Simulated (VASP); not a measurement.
# SrCo2P2: cell size against the level of theory, part 5 of 9

How close do the usual functionals, with and without dispersion, come to the cell of SrCo2P2? The start is a cell from a database of measured crystal structures.

VASP 6.6.1, plane waves and PAW; the level of theory is named at each step.

Still holding for the runs below: The k-mesh is coarse for a metal. A U on the itinerant d states of such a compound is hard to justify; it moves the bands at the Fermi level and favours large moments.

So far. Step 5 (Magnetic order: antiferromagnetic, q = (1/2, 1/2, 1/2)): The energy lies -7.0 meV an atom from the first pattern. The run ends antiferromagnetic with a largest moment of 1.04 μB, and the mesh shows no gap.

### Step 6. Magnetic order: antiferromagnetic, q = (1/2, 0, 0)

Level of this step: LDA, DFT+U (Co d 4 eV), spin-polarised from an antiferromagnetic start; plane waves and PAW (Sr_sv, Co, P) (VASP).

Next, a pattern with opposite moments, which needs a doubled cell; q is given in the reciprocal vectors of the primitive cell.

INCAR

```
SYSTEM = SrCo2P2
PREC = Accurate
ENCUT = 400
EDIFF = 1E-06
NELM = 100
ISMEAR = -1
SIGMA = 0.05
LREAL = .FALSE.
ALGO = Normal
GGA = CA
NBANDS = 53
ISPIN = 2
MAGMOM = 0 0 2 -2 2 -2 0 0 0 0
LDAU = .TRUE.
LDAUTYPE = 2
LDAUL = -1 2 -1
LDAUU = 0 4 0
LDAUJ = 0 0 0
LDAUPRINT = 1
LASPH = .TRUE.
LMAXMIX = 4
LORBIT = 11
LWAVE = .FALSE.
LCHARG = .FALSE.
KPAR = 8
ISIF = 2
```

POSCAR

```
SrCo2P2
1.0
    0.0000000000     -7.5880000000      0.0000000000
   -3.7940000000      0.0000000000      0.0000000000
    1.8970000000     -1.8970000000     -5.8050000000
Sr Co P
2 4 4
Direct
    0.0000000000      0.0000000000      0.0000000000
    0.5000000000      0.0000000000      0.0000000000
    0.3750000000      0.7500000000      0.5000000000
    0.8750000000      0.7500000000      0.5000000000
    0.1250000000      0.2500000000      0.5000000000
    0.6250000000      0.2500000000      0.5000000000
    0.1762500000      0.6475000000      0.2950000000
    0.6762500000      0.6475000000      0.2950000000
    0.3237500000      0.3525000000      0.7050000000
    0.8237500000      0.3525000000      0.7050000000
```

KPOINTS

```
Automatic mesh
0
Gamma
3 6 6
0 0 0
```

PAW data sets: Sr_sv, Co and P (PBE family, release 64).

The run is started by

```console
$ mpirun -np 8 vasp_std
```

Output:

```text
[banner, memory and clock lines left out]
running    8 mpi-ranks, on    1 nodes
 distrk:  each k-point on    1 cores,    8 groups
 distr:  one band on    1 cores,    1 groups

 POSCAR found type information on POSCAR SrCoP
 POSCAR found :  3 types and      10 ions
 [... a notice as in an earlier step ...]

 [... a notice as in an earlier step ...]

 LDA part: xc-table for (Slater(with rela. corr.)+CA(PZ))
 , standard interpolation
|                                                                             |
|           W    W    AA    RRRRR   N    N  II  N    N   GGGG   !!!           |
|           W    W   A  A   R    R  NN   N  II  NN   N  G    G  !!!           |
|           W    W  A    A  R    R  N N  N  II  N N  N  G       !!!           |
|           W WW W  AAAAAA  RRRRR   N  N N  II  N  N N  G  GGG   !            |
|           WW  WW  A    A  R   R   N   NN  II  N   NN  G    G                |
|           W    W  A    A  R    R  N    N  II  N    N   GGGG   !!!           |
|                                                                             |
|     Your reciprocal lattice and k-lattice belong to different lattice       |
|     classes:                                                                |
|                                                                             |
|        The reciprocal lattice is base-centered monoclinic,                  |
|        whereas your k-lattice is body-centered tetragonal.                  |
|                                                                             |
|     Results are often still useful ...                                      |
|                                                                             |

 POSCAR, INCAR and KPOINTS ok, starting setup
 FFT: planning ... GRIDC
 FFT: planning ... GRID_SOFT
 FFT: planning ... GRID
 WAVECAR not read
 entering main loop
       N       E                     dE             d eps       ncg     rms          rms(c)
DAV:   1     0.595113343849E+03    0.59511E+03   -0.27622E+04  7208   0.124E+03
DAV:   2     0.681185040008E+01   -0.58830E+03   -0.56000E+03  7266   0.334E+02
DAV:   3    -0.563641262445E+02   -0.63176E+02   -0.60270E+02  8277   0.126E+02
DAV:   4    -0.608787773105E+02   -0.45147E+01   -0.44641E+01 11264   0.280E+01
DAV:   5    -0.611183093518E+02   -0.23953E+00   -0.23907E+00 11931   0.605E+00    0.407E+01
DAV:   6    -0.736336034244E+02   -0.12515E+02   -0.12925E+02  9612   0.125E+02    0.442E+01
DAV:   7    -0.548877324892E+02    0.18746E+02   -0.72637E+01  9304   0.101E+02    0.146E+01
DAV:   8    -0.561891542207E+02   -0.13014E+01   -0.11132E+01 10552   0.148E+01    0.123E+01
DAV:   9    -0.556865429398E+02    0.50261E+00   -0.16491E+00 11360   0.114E+01    0.514E+00
DAV:  10    -0.556959682272E+02   -0.94253E-02   -0.32974E-01 10872   0.378E+00    0.257E+00
DAV:  11    -0.557249580539E+02   -0.28990E-01   -0.80492E-02 11398   0.266E+00    0.786E-01
DAV:  12    -0.557272729937E+02   -0.23149E-02   -0.18888E-02  9536   0.151E+00    0.467E-01
DAV:  13    -0.557305466861E+02   -0.32737E-02   -0.62747E-03 10712   0.560E-01    0.372E-01
DAV:  14    -0.557329634360E+02   -0.24167E-02   -0.24925E-03 12520   0.384E-01    0.305E-01
DAV:  15    -0.557382167848E+02   -0.52533E-02   -0.17362E-02 12183   0.150E+00    0.167E-01
DAV:  16    -0.557390371241E+02   -0.82034E-03   -0.49045E-03 10488   0.408E-01    0.103E-01
DAV:  17    -0.557392629777E+02   -0.22585E-03   -0.62543E-04 10128   0.184E-01    0.521E-02
DAV:  18    -0.557394152977E+02   -0.15232E-03   -0.43326E-04 11824   0.183E-01    0.227E-02
DAV:  19    -0.557394648517E+02   -0.49554E-04   -0.19511E-04  9897   0.966E-02    0.172E-02
DAV:  20    -0.557394815833E+02   -0.16732E-04   -0.46297E-05  8664   0.433E-02    0.114E-02
DAV:  21    -0.557394898563E+02   -0.82729E-05   -0.21980E-05 10100   0.308E-02    0.691E-03
DAV:  22    -0.557394941035E+02   -0.42472E-05   -0.13076E-05  8888   0.229E-02    0.605E-03
DAV:  23    -0.557394972336E+02   -0.31301E-05   -0.10171E-05  6568   0.226E-02    0.447E-03
DAV:  24    -0.557395002023E+02   -0.29687E-05   -0.19324E-05  7819   0.277E-02    0.324E-03
DAV:  25    -0.557395020337E+02   -0.18314E-05   -0.17110E-05  7705   0.238E-02    0.255E-03
DAV:  26    -0.557395028741E+02   -0.84034E-06   -0.10019E-05  6814   0.195E-02    0.140E-03
DAV:  27    -0.557395032061E+02   -0.33198E-06   -0.32966E-06  6235   0.937E-03
   1 F= -.55739503E+02 E0= -.55711964E+02  d E =-.550777E-01  mag=     0.0000
```

The job ended after 2.6 min (8 MPI ranks of Intel Xeon Platinum 8259CL at 2.50GHz (Skylake/Cascade Lake), shared host; peak memory 3.3 GiB; 17 min of CPU time).

From OUTCAR (step 6):

```text
   k-points           NKPTS =     34   k-points in BZ     NKDIM =     34   number of bands    NBANDS=     53

   ENCUT  =  400.0 eV  29.40 Ry    5.42 a.u.  12.37  6.19 10.43*2*pi/ulx,y,z

   NELECT =      76.0000    total number of electrons

atom =   3  type =  2  l = 2

 onsite density matrix

spin component  1

  0.8561  0.0000 -0.0000  0.0030  0.0000
  0.0000  0.8605 -0.0066  0.0000  0.0079
 -0.0000 -0.0066  0.8597  0.0000  0.0024
  0.0030  0.0000  0.0000  0.8581 -0.0000
  0.0000  0.0079  0.0024 -0.0000  0.8583

spin component  2

  0.3677 -0.0000  0.0000  0.0630 -0.0000
 -0.0000  0.7385  0.0587 -0.0000 -0.0032
  0.0000  0.0587  0.6821 -0.0000 -0.0017
  0.0630 -0.0000 -0.0000  0.7555  0.0000
 -0.0000 -0.0032 -0.0017  0.0000  0.7928

 occupancies and eigenvectors

  o =  0.3577  v =  0.0000  0.0000  0.0000  0.0000  0.0000  0.9877  0.0000 -0.0000 -0.1565  0.0000      0.0000  0.0000  0.0000  0.0000  0.0000  0.0000  0.0000  0.0000  0.0000  0.0000
  o =  0.6451  v =  0.0000  0.0000  0.0000  0.0000  0.0000  0.0000 -0.5326  0.8463  0.0000 -0.0020      0.0000  0.0000  0.0000  0.0000  0.0000  0.0000  0.0000  0.0000  0.0000  0.0000
  o =  0.7655  v =  0.0000  0.0000  0.0000  0.0000  0.0000  0.1565 -0.0000 -0.0000  0.9877 -0.0000      0.0000  0.0000  0.0000  0.0000  0.0000  0.0000  0.0000  0.0000  0.0000  0.0000
  o =  0.7747  v =  0.0000  0.0000  0.0000  0.0000  0.0000 -0.0000 -0.8298 -0.5227 -0.0000 -0.1956      0.0000  0.0000  0.0000  0.0000  0.0000  0.0000  0.0000  0.0000  0.0000  0.0000
  o =  0.7935  v =  0.0000  0.0000  0.0000  0.0000  0.0000  0.0000  0.1666  0.1025  0.0000 -0.9807      0.0000  0.0000  0.0000  0.0000  0.0000  0.0000  0.0000  0.0000  0.0000  0.0000
  o =  0.8480  v =  0.0000  0.6349  0.4822  0.0000 -0.6037  0.0000  0.0000  0.0000  0.0000  0.0000      0.0000  0.0000  0.0000  0.0000  0.0000  0.0000  0.0000  0.0000  0.0000  0.0000
  o =  0.8539  v = -0.8121  0.0000 -0.0000  0.5835  0.0000  0.0000  0.0000  0.0000  0.0000  0.0000      0.0000  0.0000  0.0000  0.0000  0.0000  0.0000  0.0000  0.0000  0.0000  0.0000
  o =  0.8603  v = -0.5835 -0.0000  0.0000 -0.8121 -0.0000  0.0000  0.0000  0.0000  0.0000  0.0000      0.0000  0.0000  0.0000  0.0000  0.0000  0.0000  0.0000  0.0000  0.0000  0.0000
  o =  0.8615  v =  0.0000  0.0258  0.7677  0.0000  0.6403  0.0000  0.0000  0.0000  0.0000  0.0000      0.0000  0.0000  0.0000  0.0000  0.0000  0.0000  0.0000  0.0000  0.0000  0.0000
  o =  0.8690  v =  0.0000 -0.7722  0.4221  0.0000 -0.4750  0.0000  0.0000  0.0000  0.0000  0.0000      0.0000  0.0000  0.0000  0.0000  0.0000  0.0000  0.0000  0.0000  0.0000  0.0000

atom =   4  type =  2  l = 2

 onsite density matrix

spin component  1

  0.3677 -0.0000  0.0000  0.0630  0.0000
 -0.0000  0.7385  0.0587  0.0000 -0.0032
  0.0000  0.0587  0.6821  0.0000 -0.0017
  0.0630  0.0000  0.0000  0.7555 -0.0000
  0.0000 -0.0032 -0.0017 -0.0000  0.7928

spin component  2

  0.8561  0.0000 -0.0000  0.0030 -0.0000
  0.0000  0.8605 -0.0066 -0.0000  0.0079
 -0.0000 -0.0066  0.8597 -0.0000  0.0024
  0.0030 -0.0000 -0.0000  0.8581 -0.0000
 -0.0000  0.0079  0.0024 -0.0000  0.8583

 occupancies and eigenvectors

  o =  0.3577  v =  0.9877 -0.0000  0.0000 -0.1565 -0.0000  0.0000  0.0000  0.0000  0.0000  0.0000      0.0000  0.0000  0.0000  0.0000  0.0000  0.0000  0.0000  0.0000  0.0000  0.0000
  o =  0.6451  v = -0.0000 -0.5326  0.8463 -0.0000 -0.0020  0.0000  0.0000  0.0000  0.0000  0.0000      0.0000  0.0000  0.0000  0.0000  0.0000  0.0000  0.0000  0.0000  0.0000  0.0000
  o =  0.7655  v =  0.1565  0.0000  0.0000  0.9877  0.0000  0.0000  0.0000  0.0000  0.0000  0.0000      0.0000  0.0000  0.0000  0.0000  0.0000  0.0000  0.0000  0.0000  0.0000  0.0000
  o =  0.7747  v =  0.0000 -0.8298 -0.5227  0.0000 -0.1956  0.0000  0.0000  0.0000  0.0000  0.0000      0.0000  0.0000  0.0000  0.0000  0.0000  0.0000  0.0000  0.0000  0.0000  0.0000
[...]
o =  0.7655  v =  0.1565  0.0000  0.0000  0.9877  0.0000  0.0000  0.0000  0.0000  0.0000  0.0000      0.0000  0.0000  0.0000  0.0000  0.0000  0.0000  0.0000  0.0000  0.0000  0.0000
  o =  0.7747  v =  0.0000 -0.8298 -0.5227  0.0000 -0.1956  0.0000  0.0000  0.0000  0.0000  0.0000      0.0000  0.0000  0.0000  0.0000  0.0000  0.0000  0.0000  0.0000  0.0000  0.0000
  o =  0.7935  v = -0.0000  0.1666  0.1025 -0.0000 -0.9807  0.0000  0.0000  0.0000  0.0000  0.0000      0.0000  0.0000  0.0000  0.0000  0.0000  0.0000  0.0000  0.0000  0.0000  0.0000
  o =  0.8480  v =  0.0000  0.0000  0.0000  0.0000  0.0000  0.0000  0.6349  0.4822 -0.0000 -0.6037      0.0000  0.0000  0.0000  0.0000  0.0000  0.0000  0.0000  0.0000  0.0000  0.0000
  o =  0.8539  v =  0.0000  0.0000  0.0000  0.0000  0.0000 -0.8121  0.0000  0.0000  0.5835 -0.0000      0.0000  0.0000  0.0000  0.0000  0.0000  0.0000  0.0000  0.0000  0.0000  0.0000
  o =  0.8603  v =  0.0000  0.0000  0.0000  0.0000  0.0000 -0.5835 -0.0000 -0.0000 -0.8121  0.0000      0.0000  0.0000  0.0000  0.0000  0.0000  0.0000  0.0000  0.0000  0.0000  0.0000
  o =  0.8615  v =  0.0000  0.0000  0.0000  0.0000  0.0000  0.0000 -0.0258 -0.7677  0.0000 -0.6403      0.0000  0.0000  0.0000  0.0000  0.0000  0.0000  0.0000  0.0000  0.0000  0.0000
  o =  0.8690  v =  0.0000  0.0000  0.0000  0.0000  0.0000  0.0000  0.7722 -0.4221  0.0000  0.4750      0.0000  0.0000  0.0000  0.0000  0.0000  0.0000  0.0000  0.0000  0.0000  0.0000

 E-fermi :   6.7036

 spin component 1
 k-point     1 :       0.0000    0.0000    0.0000
  band No.  band energies     occupation
    ...
     32       5.1909      1.00000
     33       5.4667      1.00000
     34       5.4871      1.00000
     35       5.8073      1.00000
     36       5.8710      1.00000
     37       6.7082      0.47736
     38       7.2195      0.00003
     39       7.4068      0.00000
     40       7.5545      0.00000
     41       7.8199      0.00000
    ...

 k-point     2 :       0.3333    0.0000   -0.0000
  band No.  band energies     occupation
    ...
     33       5.4300      1.00000
     34       5.5444      1.00000
     35       5.6626      1.00000
     36       5.8441      1.00000
     37       6.6602      0.70429
     38       6.7882      0.15565
     39       7.0271      0.00155
     40       7.9387      0.00000
     41       8.1933      0.00000
     42       8.2454      0.00000
    ...

  Total      -10.3056731    -10.6265394    -10.9109666      0.0000000     -0.3439364      0.0000000
  in kB      -98.8007112   -101.8768635   -104.6036736      0.0000000     -3.2973253      0.0000000
  external PRESSURE =    -101.7604161 kB  Pullay stress =       0.0000000 kB

 POSITION                                       TOTAL-FORCE (eV/Angst)
 -----------------------------------------------------------------------------------
      0.00000      0.00000      0.00000         0.000000      0.000000      0.000000
      0.00000     -3.79400      0.00000        -0.000000      0.000000      0.000000
     -1.89700     -3.79400     -2.90250         0.000000     -0.198604      0.006976
     -1.89700     -7.58800     -2.90250         0.000000     -0.198604      0.006976
      0.00000     -1.89700     -2.90250         0.000000      0.198604     -0.006976
      0.00000     -5.69100     -2.90250         0.000000      0.198604     -0.006976
     -1.89700     -1.89700     -1.71248         0.000000     -0.051103     -1.135798
     -1.89700     -5.69100     -1.71248         0.000000     -0.051103     -1.135798
      0.00000     -3.79400     -4.09252         0.000000      0.051103      1.135798
      0.00000     -7.58800     -4.09252         0.000000      0.051103      1.135798
 -----------------------------------------------------------------------------------
    total drift:                                0.000000      0.000000      0.000000

  FREE ENERGIE OF THE ION-ELECTRON SYSTEM (eV)
  ---------------------------------------------------
  free  energy   TOTEN  =       -55.7395032061 eV

  energy  without entropy=      -55.6844255382  energy(sigma->0) =      -55.71196437

 magnetization (x)
# of ion       s       p       d       tot
------------------------------------------
    1        0.000   0.000   0.000   0.000
    2        0.000   0.000   0.000   0.000
    3        0.003   0.012   0.957   0.972
    4       -0.003  -0.012  -0.957  -0.972
    5        0.003   0.012   0.957   0.972
    6       -0.003  -0.012  -0.957  -0.972
    7        0.000   0.004   0.000   0.004
    8       -0.000  -0.004   0.000  -0.004
    9        0.000   0.004   0.000   0.004
   10       -0.000  -0.004   0.000  -0.004
--------------------------------------------------
tot          0.000   0.000   0.000   0.000

[... 15 further parts left out ...]
```

At this level the cell is under a tension of 10.2 GPa, so at these settings it is away from equilibrium.

Numbers from this step:

| Property | Result |
| --- | --- |
| SCF cycles | 27 |
| irreducible k-points | 34 |
| symmetry operations | 4 |
| free energy (TOTEN) | -55.7395 eV |
| energy at zero smearing | -55.7120 eV |
| Fermi energy | 6.704 eV |
| pressure | -10.18 GPa |

Spin moment in the PAW sphere by atom:

```tsv
atom	spin moment in the PAW sphere (μB)
Sr1	0.000
Sr2	0.000
Co3	0.972
Co4	-0.972
Co5	0.972
Co6	-0.972
P7	0.004
P8	-0.004
P9	0.004
P10	-0.004
```

Force by atom:

```tsv
atom	x (eV/Å)	y (eV/Å)	z (eV/Å)	size
Sr1	0.00	0.00	0.00	0.00
Sr2	0.00	0.00	0.00	0.00
Co3	0.00	-0.20	0.01	0.20
Co4	0.00	-0.20	0.01	0.20
Co5	0.00	0.20	-0.01	0.20
Co6	0.00	0.20	-0.01	0.20
P7	0.00	-0.05	-1.14	1.14
P8	0.00	-0.05	-1.14	1.14
P9	0.00	0.05	1.14	1.14
P10	0.00	0.05	1.14	1.14
```

The energy lies +9.7 meV an atom from the first pattern. The run ends antiferromagnetic with a largest moment of 0.97 μB, and the mesh shows no gap.

### Step 7. The orders side by side

This step: collinear orders at LDA, DFT+U (Co d 4 eV); plane waves and PAW (VASP 6.6.1).

Derived from the runs above.

Patterns, by row:

```tsv
start	atoms	energy less that of the first (meV/atom)	largest site moment (μB)	end state
ferromagnetic	5	0	0.6	ferromagnetic
antiferromagnetic within the cell	5	3.2	1.07	antiferromagnetic
antiferromagnetic, q = (0, 0, 1/2)	10	1	0.55	antiferromagnetic
antiferromagnetic, q = (1/2, 1/2, 1/2)	10	-7	1.04	antiferromagnetic
antiferromagnetic, q = (1/2, 0, 0)	10	9.7	0.97	antiferromagnetic
```

The session goes on in the lowest magnetic state found: antiferromagnetic, q = (1/2, 1/2, 1/2). The next one lies 7.0 meV an atom higher. The search used LDA + U; the runs below name their own level.

(Continued in part 6 of 9.)

[Lines on the potential files, build, host, timing and source positions are cut from VASP's logs without a mark.]

[Logs are printed without paths, hosts, clocks, repeated set-up lines and the standing remarks that a program may print on its own settings, such as how far it seeks lower states.]

[Hosts, paths, dates, database ids (printed as entryN), source tags and the programs' standing remarks are cut or masked in the printed files.]

[A measured line is paired with the nearest computed mode of its activity, which favours agreement.]

[In band tables of VASP the shares of atoms and orbitals are scaled to a sum of 1 inside the atoms' spheres.]
